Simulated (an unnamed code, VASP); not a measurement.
# Cross-check of Te2Pd (Merenskyite) between VASP and the unnamed code, part 2 of 2

Wanted: the spread between two codes on one cell, functional and k mesh. The cell is taken from a series of VASP runs on this material, whose earlier steps may have relaxed, scaled or displaced it; both programs get it as it stands.

VASP 6.6.1 and the unnamed code.

So far: Starting point; VASP: relaxation of cell and atoms, PBEsol with D3(BJ).

## 3. The unnamed code: relaxation of cell and atoms, PBEsol with D3(BJ)

Level of this step: the unnamed code beside VASP: Kohn-Sham DFT, plane waves, PBEsol with D3(BJ) (unnamed code).

The unnamed code runs on its default PAW (the set named soft_2) files.

The same cell, functional, mesh and smearing now go to the unnamed code, which takes its cutoff from its data sets.

Contents of input.yaml:

```yaml
crystal:
  lattice:
    - [3.989966206, 0.0, 0.0]
    - [-1.994983103, 3.4554120947, 0.0]
    - [0.0, 0.0, 4.9528637285]
  atoms:
    - { symbol: Te, position: [0.6666666667, 0.3333333333, 0.7260174282] }
    - { symbol: Te, position: [0.3333333333, 0.6666666667, 0.2739825718] }
    - { symbol: Pd, position: [0.0, 0.0, 0.0] }
hamiltonian:
  xc: pbesol
  pseudopotentials: { kind: paw }
  dispersion: d3bj
kpoints:
  mp_grid: { grid: [10, 10, 8] }
scf:
  occupations: { method: methfessel_paxton, width: 0.15 }
relax:
  f_tol: 0.01
  max_steps: 60
  cell: { stress_tol: 0.05 }
output:
  forces: true
  stress: true
  write_density: true
  write_potential: true
  elf: true
  volumetric_format: npy
```

Run with:

```sh
$ dft run input.yaml --threads 4 --pin off --max-ram 9216MiB --backend cpu --events-out ev --progress --plain --runs-dir out
```

Numbers of over 12 decimals in the logs are rounded to 6 here.

Log:

```text
Engine: dft, aarch64-unknown-linux-gnu
Pseudopotentials: kind: paw
Pseudopotential: Te, paw, valence charge 16, recommended cutoff 420 eV (normal), Te.paw
Pseudopotential: Pd, paw, valence charge 18, recommended cutoff 420 eV (normal), Pd.paw
Functional definition: PBEsol
  exchange = pbesol_x
  correlation = pbesol_c
Crystal: 3 atoms, lattice volume = 68.285 Å³
Basis set: ecut = 420 eV, 1373 PW (Γ), exchange–correlation on 54×54×72 points (8 copies of the dense FFT grid, shifted against one another)
Bands: 30, of which v1, the nominal top of the filled ones, is band 25 counted from 1 (24 counted from 0)
Symmetry: 12 space group operations
Space group: P-3m1 (ITA 164), of the structure as read, at distance tolerance 4.1e-5 Å
k-points: 94 of 800
Non-local potential: Te, projectors of the file, l = 0: 2, l = 1: 2, l = 2: 2, l = 3: 2
Non-local potential: Pd, projectors of the file, l = 0: 2, l = 1: 2, l = 2: 2, l = 3: 1
PAW form: soft (Blöchl's): semilocal exchange-correlation on the pseudo side does not see the compensation charge
PAW frozen core: Te, regenerated for the run's functional, and the local potential with it (the file was generated under x = pbe(κ = 0.804, μ = 0.219515), c = pbe(β = 0.066725))
PAW frozen core: Pd, regenerated for the run's functional, and the local potential with it (the file was generated under x = pbe(κ = 0.804, μ = 0.219515), c = pbe(β = 0.066725))
PAW one-centre angular grid: Te, 590 points (default); XC on 64 Gauss nodes
PAW one-centre angular grid: Pd, 590 points (default); XC on 64 Gauss nodes
Initial density: superposition of atomic densities (neutral atoms: chi_scale 0, normalization atom), corrected by the library's trained network
Initial wavefunctions: pseudopotential atomic-orbital guess
Functional: x = pbesol(κ = 0.804, μ = 0.123457), c = pbesol(β = 0.046)
SCF iter   1: F=—  HF=-20712.344609 eV  |F-HF|=—  |Δ(HF+E_count)|=         —  Δρ=7.26e-3  dr2=4.39e-2  ethr=1.77e-3  ⟨swp⟩=6.0  Hψ=11913  notcnv=0
preconditioner: auto → Kerker (q_TF=auto, 2.590 Å⁻¹)  [metal: Δε(μ)=0.009 eV  Ē_g=9.052 eV  σ=0.150 eV  W_gap=0.05  n_scr=22 (ndim 8)  ℏωp=21.1 eV  f_vac=0.006  D(μ)=1.82/eV (n_scr^D=8)]
SCF iter   2: F=—  HF=-20712.337985 eV  |F-HF|=—  |Δ(HF+E_count)|=   6.62e-3  S|Δr|=    0.00e0  Δρ=2.76e-3  dr2=7.53e-3  ethr=8.78e-5  ⟨swp⟩=1.4  Hψ=3739  notcnv=0
SCF iter   3: F=—  HF=-20712.337021 eV  |F-HF|=—  |Δ(HF+E_count)|=   9.65e-4  S|Δr|=    0.00e0  Δρ=7.00e-4  dr2=4.66e-4  ethr=1.51e-5  ⟨swp⟩=2.3  Hψ=3436  notcnv=0  defer=3
SCF iter   4: F=—  HF=-20712.337016 eV  |F-HF|=—  |Δ(HF+E_count)|=   4.76e-6  S|Δr|=    0.00e0  Δρ=1.59e-4  dr2=3.46e-5  ethr=9.32e-7  ⟨swp⟩=2.1  Hψ=4202  notcnv=0  defer=3
SCF iter   5: F=—  HF=-20712.337020 eV  |F-HF|=—  |Δ(HF+E_count)|=   4.14e-6  S|Δr|=    0.00e0  Δρ=5.51e-5  dr2=3.42e-6  ethr=6.91e-8  ⟨swp⟩=2.0  Hψ=3497  notcnv=0  defer=3
SCF iter   6: F=—  HF=-20712.337020 eV  |F-HF|=—  |Δ(HF+E_count)|=   7.24e-8  S|Δr|=    0.00e0  Δρ=1.66e-5  dr2=2.13e-7  ethr=6.85e-9  ⟨swp⟩=2.0  Hψ=3638  notcnv=0  defer=3
SCF iter   7: F=-20712.337020 eV  HF=-20712.337020 eV  |F-HF|=1.21e-8  |Δ(HF+E_count)|=   3.86e-8  S|Δr|=    0.00e0  Δρ=4.96e-6  dr2=2.97e-8  ethr=2.00e-10  ⟨swp⟩=8.9  Hψ=17261  notcnv=0
SCF 1 converged in 7 iterations: F = -20712.337020 eV  dr2 = 2.97e-8
  greatest PAW one-centre occupation: 0.999 electrons in one spin orbital (limit 2), on the Pd atom at site 2 (counted from 0), in its partial waves of l = 0
relax step   1: F+E_penalty+E_count = -20712.33701992 eV  Δ(F+E_penalty+E_count) = +0.000e0 eV  max|allowed force component| = 3.805e-3 eV/Å  Δτ_max = 0.0000 Å  P = +0.026 GPa  Ω = 68.285 Å³  (7 SCF iters, dr2 threshold 1.00e-7 eV, accepted)
Initial density: handed on by an earlier stage of this run
Initial wavefunctions: pseudopotential atomic-orbital guess (no wavefunctions were taken with the density)
iter 1 solved again at ethr=3.72e-8 eV; its pass at ethr=3.10e-3 eV (dr2=1.86e-5 eV) is discarded
SCF iter   1: F=—  HF=-20712.337018 eV  |F-HF|=—  |Δ(HF+E_count)|=         —  Δρ=4.94e-6  dr2=2.94e-8  ethr=3.72e-8  ⟨swp⟩=4.2  Hψ=20047  notcnv=0
preconditioner: auto → Kerker (q_TF=auto, 2.590 Å⁻¹)  [metal: Δε(μ)=0.006 eV  Ē_g=9.079 eV  σ=0.150 eV  W_gap=0.03  n_scr=22 (ndim 8)  ℏωp=21.1 eV  f_vac=0.003  D(μ)=1.82/eV (n_scr^D=8)]
SCF iter   2: F=—  HF=-20712.337020 eV  |F-HF|=—  |Δ(HF+E_count)|=   1.92e-6  S|Δr|=    0.00e0  Δρ=3.43e-6  dr2=1.67e-8  ethr=5.88e-11  ⟨swp⟩=2.0  Hψ=4554  notcnv=0
SCF iter   3: F=—  HF=-20712.337020 eV  |F-HF|=—  |Δ(HF+E_count)|=   2.11e-9  S|Δr|=    0.00e0  Δρ=1.07e-6  dr2=1.87e-9  ethr=3.34e-11  ⟨swp⟩=1.9  Hψ=3197  notcnv=0
SCF iter   4: F=—  HF=-20712.337020 eV  |F-HF|=—  |Δ(HF+E_count)|=  1.38e-10  S|Δr|=    0.00e0  Δρ=3.79e-7  dr2=1.61e-10  ethr=3.75e-12  ⟨swp⟩=2.0  Hψ=3797  notcnv=0
SCF iter   5: F=—  HF=-20712.337020 eV  |F-HF|=—  |Δ(HF+E_count)|=  7.28e-12  S|Δr|=    0.00e0  Δρ=1.56e-7  dr2=3.15e-11  ethr=1.00e-12  ⟨swp⟩=6.7  Hψ=13004  notcnv=0
SCF iter   6: F=-20712.337020 eV  HF=-20712.337020 eV  |F-HF|=3.64e-12  |Δ(HF+E_count)|=    0.00e0  S|Δr|=    0.00e0  Δρ=3.45e-8  dr2=9.49e-13  ethr=1.00e-12  ⟨swp⟩=6.0  Hψ=11727  notcnv=0
SCF 2 converged in 6 iterations: F = -20712.337020 eV  dr2 = 9.49e-13
relax step   2: F+E_penalty+E_count = -20712.33701993 eV  Δ(F+E_penalty+E_count) = -7.287e-9 eV  max|allowed force component| = 3.808e-3 eV/Å  Δτ_max = 0.0000 Å  P = +0.026 GPa  Ω = 68.285 Å³  stress off target by 3.42e-2 GPa  SCF on the basis re-selected at this cell (its energy is not comparable with the rows above)  (6 SCF iters)
basis re-selected at this cell: Δ(F+E_penalty+E_count) = -7.287e-9 eV, ΔP = -0.000 GPa vs the last step (what re-selecting the basis moved, of the pressure what is left beyond the Pulay correction that the steps carried, after the strain that the cell walked since its last selection, with what the two solves' SCF thresholds leave and, on support functions, any second-order correction that the steps lacked; it is no m [...]
SCF converged after 6 iterations
Stability not checked: this state was not tested for a lower state beside it, because cold or Methfessel-Paxton smearing, or corrected tetrahedra, fill the levels in a way that the test cannot read (fill_not_monotonic; see scf.lower_state_search)
Free energy (F): -20712.337020 eV
Harris-Foulkes:  -20712.337020 eV  (|F-HF|=3.64e-12)
Internal energy: -20712.334523 eV  (E = F + TS)
E sigma→0 (E₀):  -20712.336396 eV
Entropy (-TS):   -0.002497 eV (-0.832 meV/atom)
Fermi energy:    13.993560 eV
--- Per-component energies (eV) ---
  E_band       = -633.362948
  E_kinetic    = 879.761776
  E_local      = -4451.149573  (includes V_loc(G=0)·N_el)
  E_nonlocal   = -396.852513
  E_hartree    = 2424.412448
  E_xc         = -417.146855
  E_vxc        = -423.161839  (∫ρ·V_xc dr)
  E_paw        = -12854.741761  (= ΣΔE_a)
  E_vpaw       = -1090.785569  (= ΣTr[D̂ρ^β])
  E_aug_tail   = -0.000178  (compensation charges beyond the density's cutoff)
  E_ewald      = -5896.067749
  E_disp       = -1.602272  (pairwise vdW)
  E_core_change = 1.052154  (= ΣΔE_core)
  E_smearing   = -0.002497  (= −TS)
  E_closure    = -0.000000  (closes the sum)
  Σ components = -20712.337020   (vs F -20712.337020, Δ=0.00e0)
--- Forces (eV/Å), atoms counted from 1 ---
  atom   1  Te     0.00000000    -0.00000000     0.00380802
  atom   2  Te     0.00000000     0.00000000    -0.00380802
  atom   3  Pd     0.00000000     0.00000000     0.00000000
  max |Σ_I F_I| component: 5.26e-31 eV/Å
--- Stress (GPa, compression-positive) ---
        0.034165       0.000000      -0.000000
        0.000000       0.034165       0.000000
       -0.000000       0.000000       0.010444
  P = ⅓ Tr σ = 0.0263 GPa (0.263 kbar)
--- Band table (eV; the first three rows and the last of 94) ---
  k-point 0: bands = [... 21 lower, 11.5738, 13.9736, 13.9736, 14.5038, 14.5038, 15.9517, 17.0228, 19.4179, ... 1 higher]
  k-point 1: bands = [... 21 lower, 11.5974, 13.6623, 13.6623, 14.8660, 14.8660, 15.6418, 17.0524, 19.6893, ... 1 higher]
  k-point 2: bands = [... 21 lower, 11.6782, 13.2601, 13.2601, 14.7863, 15.4140, 15.4140, 17.4560, 19.9983, ... 1 higher]
  k-point 93: bands = [... 21 lower, 10.5146, 10.7324, 11.2503, 11.4335, 16.8311, 16.8710, 20.6951, 21.1830, ... 1 higher]
--- Relaxed structure (1 steps of the walk, 1 accepted, 1 SCFs on fresh bases) ---
  F+E_penalty+E_count = -20712.33701993 eV   max|allowed force component| = 3.808e-3 eV/Å   (the final SCF, on the basis selected at the relaxed cell)
  cell:  # Å, volume = 68.2850 Å³
    - [3.989966, 0.0, 0.0]
    - [-1.994983, 3.455412, 0.0]
    - [0.0, 0.0, 4.9528637285]
  atoms:
    - { symbol: Te, position: [0.666667, 0.333333, 0.7260174282] }
    - { symbol: Te, position: [0.333333, 0.666667, 0.2739825718] }
    - { symbol: Pd, position: [0.0, 0.0, 0.0] }
```

Run time: 5 s. Hardware: 4 threads of Arm Neoverse V2, shared host; peak memory 0.48 GiB; 19 s of CPU time.

## 4. Differences

Known differences besides the potentials themselves: both relaxations stop at a tolerance, which leaves soft axes loose, and VASP keeps its plane-wave basis; the data sets hold 50 valence electrons in the unnamed code (default PAW (the set named soft_2) files) and 22 in VASP; the cutoff is 420 eV in the unnamed code and 450 eV in VASP; the unnamed code makes its cores anew for this functional, VASP keeps those of its PBE data sets; VASP leaves aspherical gradient terms in its spheres out (LASPH is not set), the unnamed code keeps them; the unnamed code adds a Pulay correction to the stress that steers its cell, VASP none. Total energies have different zeros and are not compared.

The two programs side by side:

```tsv
quantity	unnamed code	VASP	difference
volume (Å³)	68.29	68.30	-0.02 %
edge a after relaxation, in the typed setting (Å)	3.990	3.990	-0.01 %
edge c after relaxation, in the typed setting (Å)	4.953	4.953	+0.00 %
```

The walks stopped with 0.03 GPa left in the unnamed code and 0.00 GPa in VASP; each walk ends within a tolerance, so the volume difference is uncertain by about these residues over the bulk modulus, most in soft cells.

## 5. Results

```yaml
difference_in_volume_relaxation_of_cell_and_atoms_pbesol_with_d3_bj: -0.015 %
```

The difference in volume is -0.015 % (relaxation of cell and atoms, PBEsol with D3(BJ)), within the 1.2 % picked in this series as the mark of a large difference, as far as the stopping tolerances let one tell. Such differences can come from data sets, numerical settings and the points named under the comparisons, not from the functional's error against experiment.

[Lines on the potential files, build, host, timing and source positions are cut from VASP's logs without a mark.]

[Logs are printed without paths, hosts, clocks, repeated set-up lines and the standing remarks that a program may print on its own settings, such as how far it seeks lower states.]

[Hosts, paths, dates, database ids (printed as entryN), source tags and the programs' standing remarks are cut or masked in the printed files.]
